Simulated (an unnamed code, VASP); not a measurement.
# Cross-check of SrO between VASP and the unnamed code, part 2 of 3

Wanted: the spread between two codes on one cell, functional and k mesh. The cell is taken from a series of runs on this material, whose earlier steps may have relaxed, scaled, displaced or heated it; both programs get it as it stands.

VASP 6.6.1 and the unnamed code.

So far: Starting point; VASP: elastic constants, LDA, pair 1.

**3. The unnamed code: elastic constants, LDA, pair 1**

Level of this step: the unnamed code beside VASP: Kohn-Sham DFT, plane waves, LDA (unnamed code).

The unnamed code runs on its default PAW (the set named soft_2) files.

The same cell, functional (in two slightly different forms), mesh and smearing now go to the unnamed code, which takes its cutoff from its data sets.

The input, input.yaml:

```yaml
crystal:
  lattice:
    - [0.0, 2.5321838692, 2.5321838692]
    - [2.5321838692, 0.0, 2.5321838692]
    - [2.5321838692, 2.5321838692, 0.0]
  atoms:
    - { symbol: Sr, position: [0.0, 0.0, 0.0] }
    - { symbol: O, position: [0.5, 0.5, 0.5] }
kpoints:
  mp_grid: { grid: [6, 6, 6] }
hamiltonian:
  xc: lda
scf:
  occupations: { method: gaussian, width: 0.02 }
output:
  forces: true
  stress: true
  eigenvalues: true
elastic:
  mode: relaxed_ion
  stencil: two_point
```

Command:

```sh
> dft run input.yaml --threads 4 --pin off --max-ram 8192MiB --backend cpu --events-out ev --progress --plain --runs-dir out
```

Numbers of over 12 decimals in the logs are rounded to 6 here.

The program printed:

```text
Engine: dft, x86_64-unknown-linux-gnu
Pseudopotentials: kind: paw
Pseudopotential: Sr, paw, valence charge 10, recommended cutoff 420 eV (normal), Sr.paw
Pseudopotential: O, paw, valence charge 6, recommended cutoff 420 eV (normal), O.paw
Functional definition: SPW92
  exchange = slater_x
  correlation = pw_c
Crystal: 2 atoms, lattice volume = 32.472 Å³
Basis set: ecut = 420 eV, 609 PW (Γ)
Bands: 12, of which v1, the nominal top of the filled ones, is band 8 counted from 1 (7 counted from 0)
Symmetry: 48 space group operations
Space group: Fm-3m (ITA 225), of the structure as read, at distance tolerance 3.2e-5 Å
k-points: 16 of 216
Non-local potential: Sr, projectors of the file, l = 0: 3, l = 1: 2, l = 2: 2
Non-local potential: O, projectors of the file, l = 0: 2, l = 1: 2, l = 2: 1
PAW form: soft (Blöchl's): semilocal exchange-correlation on the pseudo side does not see the compensation charge
PAW frozen core: Sr, regenerated for the run's functional, and the local potential with it (the file was generated under x = pbe(κ = 0.804, μ = 0.219515), c = pbe(β = 0.066725))
PAW frozen core: O, regenerated for the run's functional, and the local potential with it (the file was generated under x = pbe(κ = 0.804, μ = 0.219515), c = pbe(β = 0.066725))
PAW one-centre angular grid: Sr, 110 points (default); XC on 64 Gauss nodes
PAW one-centre angular grid: O, 110 points (default); XC on 64 Gauss nodes
Initial density: superposition of atomic densities (neutral atoms: chi_scale 0, normalization atom), corrected by the library's trained network
Initial wavefunctions: pseudopotential atomic-orbital guess
Functional: x = slater, c = lda
SCF iter   1: F=—  HF=-4002.847501 eV  |F-HF|=—  |Δ(HF+E_count)|=         —  Δρ=1.65e-2  dr2=8.92e-2  ethr=1.77e-3  ⟨swp⟩=8.7  Hψ=1495  notcnv=0
preconditioner: auto → none  [insulator: Δε(μ)=2.842 eV  Ē_g=16.090 eV  σ=0.020 eV  W_gap=1.00  n_scr=8 (ndim 8)  ℏωp=24.4 eV  f_vac=0.000  D(μ)=0.00/eV (n_scr^D=0)  ε∞_Penn≈3.3]
SCF iter   2: F=—  HF=-4002.829257 eV  |F-HF|=—  |Δ(HF+E_count)|=   1.82e-2  Δρ=3.39e-3  dr2=3.47e-3  ethr=5.57e-4  ⟨swp⟩=2.0  Hψ=374  notcnv=0
SCF iter   3: F=—  HF=-4002.828685 eV  |F-HF|=—  |Δ(HF+E_count)|=   5.72e-4  Δρ=9.92e-4  dr2=1.54e-4  ethr=2.17e-5  ⟨swp⟩=2.0  Hψ=230  notcnv=0
SCF iter   4: F=—  HF=-4002.828648 eV  |F-HF|=—  |Δ(HF+E_count)|=   3.71e-5  Δρ=6.43e-5  dr2=8.36e-7  ethr=9.64e-7  ⟨swp⟩=2.4  Hψ=283  notcnv=0
SCF iter   5: F=—  HF=-4002.828652 eV  |F-HF|=—  |Δ(HF+E_count)|=   4.55e-6  Δρ=1.86e-5  dr2=4.54e-8  ethr=5.23e-9  ⟨swp⟩=2.0  Hψ=320  notcnv=0
SCF iter   6: F=—  HF=-4002.828652 eV  |F-HF|=—  |Δ(HF+E_count)|=   6.47e-9  Δρ=2.28e-6  dr2=1.10e-9  ethr=2.83e-10  ⟨swp⟩=2.1  Hψ=317  notcnv=0
SCF iter   7: F=—  HF=-4002.828652 eV  |F-HF|=—  |Δ(HF+E_count)|=  2.08e-10  Δρ=6.45e-7  dr2=6.87e-11  ethr=6.89e-12  ⟨swp⟩=2.2  Hψ=288  notcnv=0
SCF iter   8: F=—  HF=-4002.828652 eV  |F-HF|=—  |Δ(HF+E_count)|=  1.59e-11  Δρ=4.15e-8  dr2=2.47e-13  ethr=4.30e-13 (applied; sched 1.00e-12)  ⟨swp⟩=2.8  Hψ=301  notcnv=0
SCF iter   9: F=-4002.828652 eV  HF=-4002.828652 eV  |F-HF|=1.36e-12  |Δ(HF+E_count)|=  9.09e-13  Δρ=3.93e-9  dr2=2.10e-15  ethr=1.00e-12  ⟨swp⟩=5.0  Hψ=691  notcnv=0
SCF 1 converged in 9 iterations: F = -4002.828652 eV  dr2 = 2.10e-15
  greatest PAW one-centre occupation: 0.987 electrons in one spin orbital (limit 2), on the Sr atom at site 0 (counted from 0), in its partial waves of l = 0
Crystal: 2 atoms, lattice volume = 32.408 Å³
Symmetry: 16 space group operations
k-points: 30 of 216
Initial density: handed on by an earlier stage of this run
Initial wavefunctions: those handed on with the density
iter 1 solved again at ethr=6.34e-8 eV; its pass at ethr=3.10e-3 eV (dr2=1.02e-5 eV) is discarded
[...]
preconditioner: auto → none  [insulator: Δε(μ)=3.114 eV  Ē_g=16.197 eV  σ=0.020 eV  W_gap=1.00  n_scr=8 (ndim 8)  ℏωp=24.4 eV  f_vac=0.000  D(μ)=0.00/eV (n_scr^D=0)  ε∞_Penn≈3.3]
[...]
SCF 2 converged in 6 iterations: F = -4002.828629 eV  dr2 = 9.42e-14
Crystal: 2 atoms, lattice volume = 32.537 Å³
[...]
preconditioner: auto → none  [insulator: Δε(μ)=3.119 eV  Ē_g=16.180 eV  σ=0.020 eV  W_gap=1.00  n_scr=8 (ndim 8)  ℏωp=24.4 eV  f_vac=0.000  D(μ)=0.00/eV (n_scr^D=0)  ε∞_Penn≈3.3]
[...]
SCF 3 converged in 5 iterations: F = -4002.828745 eV  dr2 = 5.09e-15
Symmetry: 8 space group operations
k-points: 46 of 216
[...]
preconditioner: auto → none  [insulator: Δε(μ)=3.120 eV  Ē_g=16.189 eV  σ=0.020 eV  W_gap=1.00  n_scr=8 (ndim 8)  ℏωp=24.4 eV  f_vac=0.000  D(μ)=0.00/eV (n_scr^D=0)  ε∞_Penn≈3.3]
[...]
SCF iter   3: F=—  HF=-4002.828767 eV  |F-HF|=—  |Δ(HF+E_count)|=   4.50e-8  Δρ=3.00e-6  dr2=1.36e-9  ethr=1.23e-9  ⟨swp⟩=2.0  Hψ=877  notcnv=0
SCF iter   4: F=—  HF=-4002.828767 eV  |F-HF|=—  |Δ(HF+E_count)|=  7.46e-11  Δρ=9.81e-7  dr2=2.29e-10  ethr=8.51e-12  ⟨swp⟩=2.6  Hψ=918  notcnv=0
SCF iter   5: F=—  HF=-4002.828767 eV  |F-HF|=—  |Δ(HF+E_count)|=  4.50e-11  Δρ=8.32e-8  dr2=1.26e-12  ethr=1.43e-12  ⟨swp⟩=2.0  Hψ=692  notcnv=0
SCF iter   6: F=-4002.828767 eV  HF=-4002.828767 eV  |F-HF|=9.09e-13  |Δ(HF+E_count)|=  1.36e-12  Δρ=1.53e-8  dr2=3.02e-14  ethr=1.00e-12  ⟨swp⟩=5.6  Hψ=2202  notcnv=0
SCF 4 converged in 6 iterations: F = -4002.828767 eV  dr2 = 3.02e-14
iter 1 solved again at ethr=1.42e-10 eV; its pass at ethr=3.10e-3 eV (dr2=2.27e-8 eV) is discarded
SCF iter   1: F=—  HF=-4002.828767 eV  |F-HF|=—  |Δ(HF+E_count)|=         —  Δρ=2.25e-5  dr2=2.56e-8  ethr=1.42e-10  ⟨swp⟩=2.8  Hψ=4140  notcnv=0
preconditioner: auto → none  [insulator: Δε(μ)=3.121 eV  Ē_g=16.189 eV  σ=0.020 eV  W_gap=1.00  n_scr=8 (ndim 8)  ℏωp=24.4 eV  f_vac=0.000  D(μ)=0.00/eV (n_scr^D=0)  ε∞_Penn≈3.3]
SCF iter   2: F=—  HF=-4002.828767 eV  |F-HF|=—  |Δ(HF+E_count)|=   2.38e-9  Δρ=9.83e-6  dr2=3.82e-9  ethr=1.42e-10  ⟨swp⟩=2.0  Hψ=690  notcnv=0
SCF iter   3: F=—  HF=-4002.828767 eV  |F-HF|=—  |Δ(HF+E_count)|=   2.67e-9  Δρ=1.96e-6  dr2=1.50e-10  ethr=2.39e-11  ⟨swp⟩=1.1  Hψ=568  notcnv=0
SCF iter   4: F=—  HF=-4002.828767 eV  |F-HF|=—  |Δ(HF+E_count)|=  1.34e-10  Δρ=1.02e-7  dr2=9.65e-13  ethr=9.35e-13 (applied; sched 1.00e-12)  ⟨swp⟩=2.1  Hψ=751  notcnv=0
SCF iter   5: F=-4002.828767 eV  HF=-4002.828767 eV  |F-HF|=4.55e-13  |Δ(HF+E_count)|=  9.09e-13  Δρ=7.32e-9  dr2=8.44e-15  ethr=1.00e-12  ⟨swp⟩=5.0  Hψ=2096  notcnv=0
SCF 5 converged in 5 iterations: F = -4002.828767 eV  dr2 = 8.44e-15
SCF converged after 9 iterations
Free energy (F): -4002.828652 eV
Harris-Foulkes:  -4002.828652 eV  (|F-HF|=1.36e-12)
Internal energy: -4002.828652 eV  (E = F + TS)
E sigma→0 (E₀):  -4002.828652 eV
Fermi energy:    9.594786 eV
--- Per-component energies (eV) ---
  E_band       = -53.262965
  E_kinetic    = 423.144915
  E_local      = -845.109659  (includes V_loc(G=0)·N_el)
  E_nonlocal   = 256.344736
  E_hartree    = 225.154668
  E_xc         = -246.438500
  E_vxc        = -258.107120  (∫ρ·V_xc dr)
  E_paw        = -2743.945121  (= ΣΔE_a)
  E_vpaw       = -79.847665  (= ΣTr[D̂ρ^β])
  E_aug_tail   = 0.002493  (compensation charges beyond the density's cutoff)
  E_ewald      = -1072.373241
  E_core_change = 0.391057  (= ΣΔE_core)
  E_smearing   = -0.000000  (= −TS)
  E_closure    = 0.000000  (closes the sum)
  Σ components = -4002.828652   (vs F -4002.828652, Δ=0.00e0)
--- Forces (eV/Å), atoms counted from 1 ---
  atom   1  Sr    -0.00000000    -0.00000000     0.00000000
  atom   2  O      0.00000000     0.00000000    -0.00000000
  max |Σ_I F_I| component: 2.89e-29 eV/Å
--- Stress (GPa, compression-positive) ---
       -0.007851      -0.000000      -0.000000
        0.000000      -0.007851       0.000000
       -0.000000      -0.000000      -0.007851
  P = ⅓ Tr σ = -0.0079 GPa (-0.079 kbar)
--- Band table (eV; the first three rows and the last of 16) ---
  k-point 0: bands = [... 4 lower, -5.5125, 8.0335, 8.0335, 8.0335, 12.1759, 14.2978, 14.2978, 14.2978]
  k-point 1: bands = [... 4 lower, -4.9980, 7.2667, 7.6783, 7.6783, 13.3704, 14.0613, 14.8631, 14.8631]
  k-point 2: bands = [... 4 lower, -4.4296, 6.1759, 7.0766, 7.0766, 14.2868, 15.5263, 16.2556, 16.2556]
  k-point 15: bands = [... 4 lower, -5.0937, 7.1040, 7.6682, 7.7478, 12.6249, 15.7315, 16.8825, 19.4985]
--- Elastic constants: 2 strain directions × 2 members + reference (group order 48) ---
  dense FFT box of the reference and of every strained cell: 24×24×24
  strains applied: 11, 23; error gains: componentwise 1.00 (the most a stress slope's error grows in a printed constant), spectral 1.73 (1 for all six strains in a standard setting)
  C = ∂σ_k/∂η_j (tension-positive GPa; Voigt order 11 22 33 23 13 12):
       208.344     52.103     52.103     -0.000     -0.000      0.000
        52.103    208.344     52.103      0.000     -0.000      0.000
        52.103     52.103    208.344      0.000      0.000      0.000
         0.000     -0.000     -0.000     55.869      0.000      0.000
        -0.000      0.000      0.000     -0.000     55.869     -0.000
         0.000     -0.000     -0.000      0.000     -0.000     55.869
  reference stress σ⁰ (GPa):      0.008      0.008      0.008      0.000      0.000      0.000
  C* (energy form; C + prestress term) asymmetry max|C*_kj − C*_jk| = 7.105e-15 GPa — a small one proves nothing (zero by symmetry where the batch's group is 432, −43m or m−3m); a large one is finite-difference/SCF noise where every solve meets its electron count
  moduli (Voigt/Reuss/Hill, GPa): K = 104.18/104.18/104.18   G = 64.77/63.05/63.91   E = 159.18   ν = 0.245
  mechanically stable: yes (min eigenvalue of sym C = 55.87 GPa)
  strain η (Voigt 11):  stress-route row diagonal C_11 = 208.34 GPa, energy-path curvature d²(F+E_count+ΔE)/dδ²/Ω₀ = 210.42 GPa
         δ    σ_11 (GPa)             F (eV)   n_scf  n_hpsi   n_pw
    -2.000e-3      -0.4146       -4002.8286287       6    7383    644   relax 0 steps, max|allowed force component| 8.23e-30 eV/Å
     2.000e-3       0.4188       -4002.8287449       5    6100    650   relax 0 steps, max|allowed force component| 2.61e-30 eV/Å
  strain η (Voigt 23):  stress-route row diagonal C_44 = 55.87 GPa, energy-path curvature d²(F+E_count+ΔE)/dδ²/Ω₀ = 57.27 GPa
         δ    σ_23 (GPa)             F (eV)   n_scf  n_hpsi   n_pw
    -2.000e-3      -0.1117       -4002.8287670       6   10467    650   relax 0 steps, max|allowed force component| 1.35e-29 eV/Å
     2.000e-3       0.1117       -4002.8287670       5    8889    650   relax 0 steps, max|allowed force component| 1.95e-29 eV/Å
```

It took 5.5 s on 4 threads of Intel Xeon at 2.70GHz, shared host; peak memory 0.32 GiB.

The column dr2 measures how far the density is from self-consistency, as an energy; F and HF (Harris–Foulkes) agree once it is small.

**4. Comparison**

Known differences besides the potentials themselves: the two LDA forms differ slightly; the cutoff is 420 eV in the unnamed code and 600 eV in VASP; VASP's log shows a relativistic correction to its local exchange, the unnamed code's none; VASP takes each elastic constant from one size of strain, the unnamed code from those that its log lists. Total energies have different zeros and are not compared.

The two programs side by side:

| quantity | unnamed code | VASP | difference |
| --- | --- | --- | --- |
| C11 (GPa) | 208.3 | 217.8 | -4.35 % |
| C22 (GPa) | 208.3 | 217.8 | -4.35 % |
| C33 (GPa) | 208.3 | 217.8 | -4.35 % |
| C12 (GPa) | 52.1 | 51.2 | +1.69 % |
| C13 (GPa) | 52.1 | 51.2 | +1.69 % |
| C23 (GPa) | 52.1 | 51.2 | +1.69 % |
| C44 (GPa) | 55.9 | 55.5 | +0.63 % |
| C55 (GPa) | 55.9 | 55.5 | +0.63 % |
| C66 (GPa) | 55.9 | 55.5 | +0.63 % |

**5. The unnamed code: elastic constants, PBEsol**

Elastic constants are differences of stresses under small strains, so they test the stress and the mesh. The cell compared in this pair holds 33.60 Å³, against 32.47 Å³ for the pair before.

The cell is taken from a series of runs on this material, whose earlier steps may have relaxed, scaled, displaced or heated it; both programs get it as it stands.

input.yaml, the sections that differ from step 3:

```yaml
crystal:
  lattice:
    - [0.0, 2.5612012785, 2.5612012785]
    - [2.5612012785, 0.0, 2.5612012785]
    - [2.5612012785, 2.5612012785, 0.0]
  atoms:
    - { symbol: Sr, position: [0.0, 0.0, 0.0] }
    - { symbol: O, position: [0.5, 0.5, 0.5] }
hamiltonian:
  xc: pbesol
# kpoints, scf, output, elastic: as in step 3
```

The program printed:

```text
[...]
Crystal: 2 atoms, lattice volume = 33.602 Å³
Basis set: ecut = 420 eV, 645 PW (Γ), exchange–correlation on 50×50×50 points (8 copies of the dense FFT grid, shifted against one another)
Bands: 12, of which v1, the nominal top of the filled ones, is band 8 counted from 1 (7 counted from 0)
Symmetry: 48 space group operations
[...]
k-points: 16 of 216
[...]
2.000e-3       0.3647       -4056.1153227       5    6496    680   relax 0 steps, max|allowed force component| 1.63e-30 eV/Å
[...]
δ    σ_23 (GPa)             F (eV)   n_scf  n_hpsi   n_pw
    -2.000e-3      -0.1098       -4056.1153815       6   10646    676   relax 0 steps, max|allowed force component| 3.87e-29 eV/Å
     2.000e-3       0.1098       -4056.1153815       5    9387    676   relax 0 steps, max|allowed force component| 3.21e-29 eV/Å
[key lines of the parts left out:]
SCF converged after 8 iterations
Free energy (F): -4056.115451 eV
Fermi energy:    9.486127 eV
P = ⅓ Tr σ = -0.0024 GPa (-0.024 kbar)
```

Elapsed: 2.5 s, on 4 threads of Intel Xeon at 2.70GHz, shared host; peak memory 0.33 GiB.

**6. VASP: elastic constants, PBEsol**

The same cell, functional, mesh and smearing now go to VASP, with its own data sets.

The input, INCAR:

```
SYSTEM = SrO
PREC = Accurate
ENCUT = 600
EDIFF = 1E-08
NELM = 120
ISMEAR = 0
SIGMA = 0.02
LREAL = .FALSE.
ALGO = Normal
GGA = PS
NBANDS = 14
LORBIT = 11
LWAVE = .FALSE.
LCHARG = .FALSE.
ISIF = 3
IBRION = 6
NFREE = 2
POTIM = 0.015
NSW = 1
LASPH = .TRUE.
GGA_COMPAT = .FALSE.
EFERMI = MIDGAP
KPAR = 2
```

The input, POSCAR:

```
SrO
1.0
    0.0000000000      2.5612012785      2.5612012785
    2.5612012785      0.0000000000      2.5612012785
    2.5612012785      2.5612012785      0.0000000000
Sr O
1 1
Direct
    0.0000000000      0.0000000000      0.0000000000
    0.5000000000      0.5000000000      0.5000000000
```

The input, KPOINTS:

```
Automatic mesh
0
Gamma
6 6 6
0 0 0
```

PAW data sets: Sr_sv and O (PBE family, release 64).

Command:

```sh
> mpirun -np 2 vasp_std
```

The program printed:

```text
[banner, memory and clock lines left out]
running    2 mpi-ranks, on    1 nodes
[...]
|                                                                             |
|               ----> ADVICE to this user running VASP <----                  |
|                                                                             |
|     You enforced a specific xc type in the INCAR file but a different       |
|     [... a line on the potential file left out ...]
|     I HOPE YOU KNOW WHAT YOU ARE DOING!                                     |
|                                                                             |

 LDA part: xc-table for (Slater+PW92), standard interpolation
 POSCAR, INCAR and KPOINTS ok, starting setup
[...]
entering main loop
       N       E                     dE             d eps       ncg     rms          rms(c)
DAV:   1     0.736152553555E+02    0.73615E+02   -0.94531E+03   448   0.126E+03
DAV:   2    -0.110903732016E+02   -0.84706E+02   -0.77247E+02   614   0.237E+02
DAV:   3    -0.145466573705E+02   -0.34563E+01   -0.34387E+01   530   0.442E+01
DAV:   4    -0.146158847276E+02   -0.69227E-01   -0.69208E-01   612   0.600E+00
[...]
DAV:  14    -0.126404330416E+02    0.13955E-06   -0.77701E-08   550   0.247E-03    0.108E-03
DAV:  15    -0.126404330620E+02   -0.20454E-07   -0.33077E-09   320   0.495E-04    0.331E-04
DAV:  16    -0.126404330540E+02    0.80861E-08   -0.10292E-09   248   0.306E-04
   1 F= -.12640433E+02 E0= -.12640433E+02  d E =0.000000E+00
[... from here on, the cycles between the ionic steps are left out ...]
   2 F= -.12637983E+02 E0= -.12637983E+02  d E =0.000000E+00
   9 F= -.12639150E+02 E0= -.12639150E+02  d E =0.000000E+00
  10 F= -.12639150E+02 E0= -.12639150E+02  d E =0.000000E+00
  11 F= -.12639150E+02 E0= -.12639150E+02  d E =0.000000E+00
  12 F= -.12639150E+02 E0= -.12639150E+02  d E =0.000000E+00
  13 F= -.12639150E+02 E0= -.12639150E+02  d E =0.000000E+00
  14 F= -.12640186E+02 E0= -.12640186E+02  d E =0.000000E+00
  15 F= -.12640186E+02 E0= -.12640186E+02  d E =0.000000E+00
  16 F= -.12640189E+02 E0= -.12640189E+02  d E =0.000000E+00
  17 F= -.12640189E+02 E0= -.12640189E+02  d E =0.000000E+00
 Finite differences progress:
  Degree of freedom:   8/  8
  Displacement:        2/  2
  Total:              16/ 16
```

Hardware: 2 MPI ranks of Intel Xeon 6975P-C (Granite Rapids), shared host.

From OUTCAR (step 6):

```text
  Total        0.1227475      0.1168948      0.1168948     -0.0000000      0.0000000      0.0000000
  in kB        5.8527771      5.5737126      5.5737126     -0.0000000      0.0000000      0.0000000
  external PRESSURE =       5.6667341 kB  Pullay stress =       0.0000000 kB

 POSITION                                       TOTAL-FORCE (eV/Angst)
 -----------------------------------------------------------------------------------
      0.00000      0.00000      0.00000        -0.032856      0.000000      0.000000
      2.54620      2.56120      2.56120         0.032856      0.000000      0.000000
 -----------------------------------------------------------------------------------
    total drift:                               -0.000163      0.000000      0.000000

  FREE ENERGIE OF THE ION-ELECTRON SYSTEM (eV)
  ---------------------------------------------------
  free  energy   TOTEN  =       -12.6401886974 eV

  energy  without entropy=      -12.6401886974  energy(sigma->0) =      -12.64018870

[... 1 part as in an earlier step ...]

[... 2 further parts left out ...]
[key lines of the parts left out:]
E-fermi :   3.1158
```

Levels, forces or a CONTCAR printed for this step are those of its last displaced cell, not of the structure at rest.

**7. Comparison**

What differs besides the data sets and the points named for the pairs above, as far as they apply: the unnamed code makes its cores anew for this functional, VASP keeps those of its PBE data sets. Total energies have different zeros and are not compared.

Both answers:

| quantity | unnamed code | VASP | difference |
| --- | --- | --- | --- |
| C11 (GPa) | 183.8 | 191.0 | -3.78 % |
| C22 (GPa) | 183.8 | 191.0 | -3.78 % |
| C33 (GPa) | 183.8 | 191.0 | -3.78 % |
| C12 (GPa) | 49.0 | 48.0 | +1.98 % |
| C13 (GPa) | 49.0 | 48.0 | +1.98 % |
| C23 (GPa) | 49.0 | 48.0 | +1.98 % |
| C44 (GPa) | 54.9 | 54.5 | +0.69 % |
| C55 (GPa) | 54.9 | 54.5 | +0.69 % |
| C66 (GPa) | 54.9 | 54.5 | +0.69 % |

(Part 2 of 3 ends here.)

[Lines on the potential files, build, host, timing and source positions are cut from VASP's logs without a mark.]

[Logs are printed without paths, hosts, clocks, repeated set-up lines and the standing remarks that a program may print on its own settings, such as how far it seeks lower states.]

[Hosts, paths, dates, database ids (printed as entryN), source tags and the programs' standing remarks are cut or masked in the printed files.]

[VASP runs that did not converge can be left out without a line of their own.]
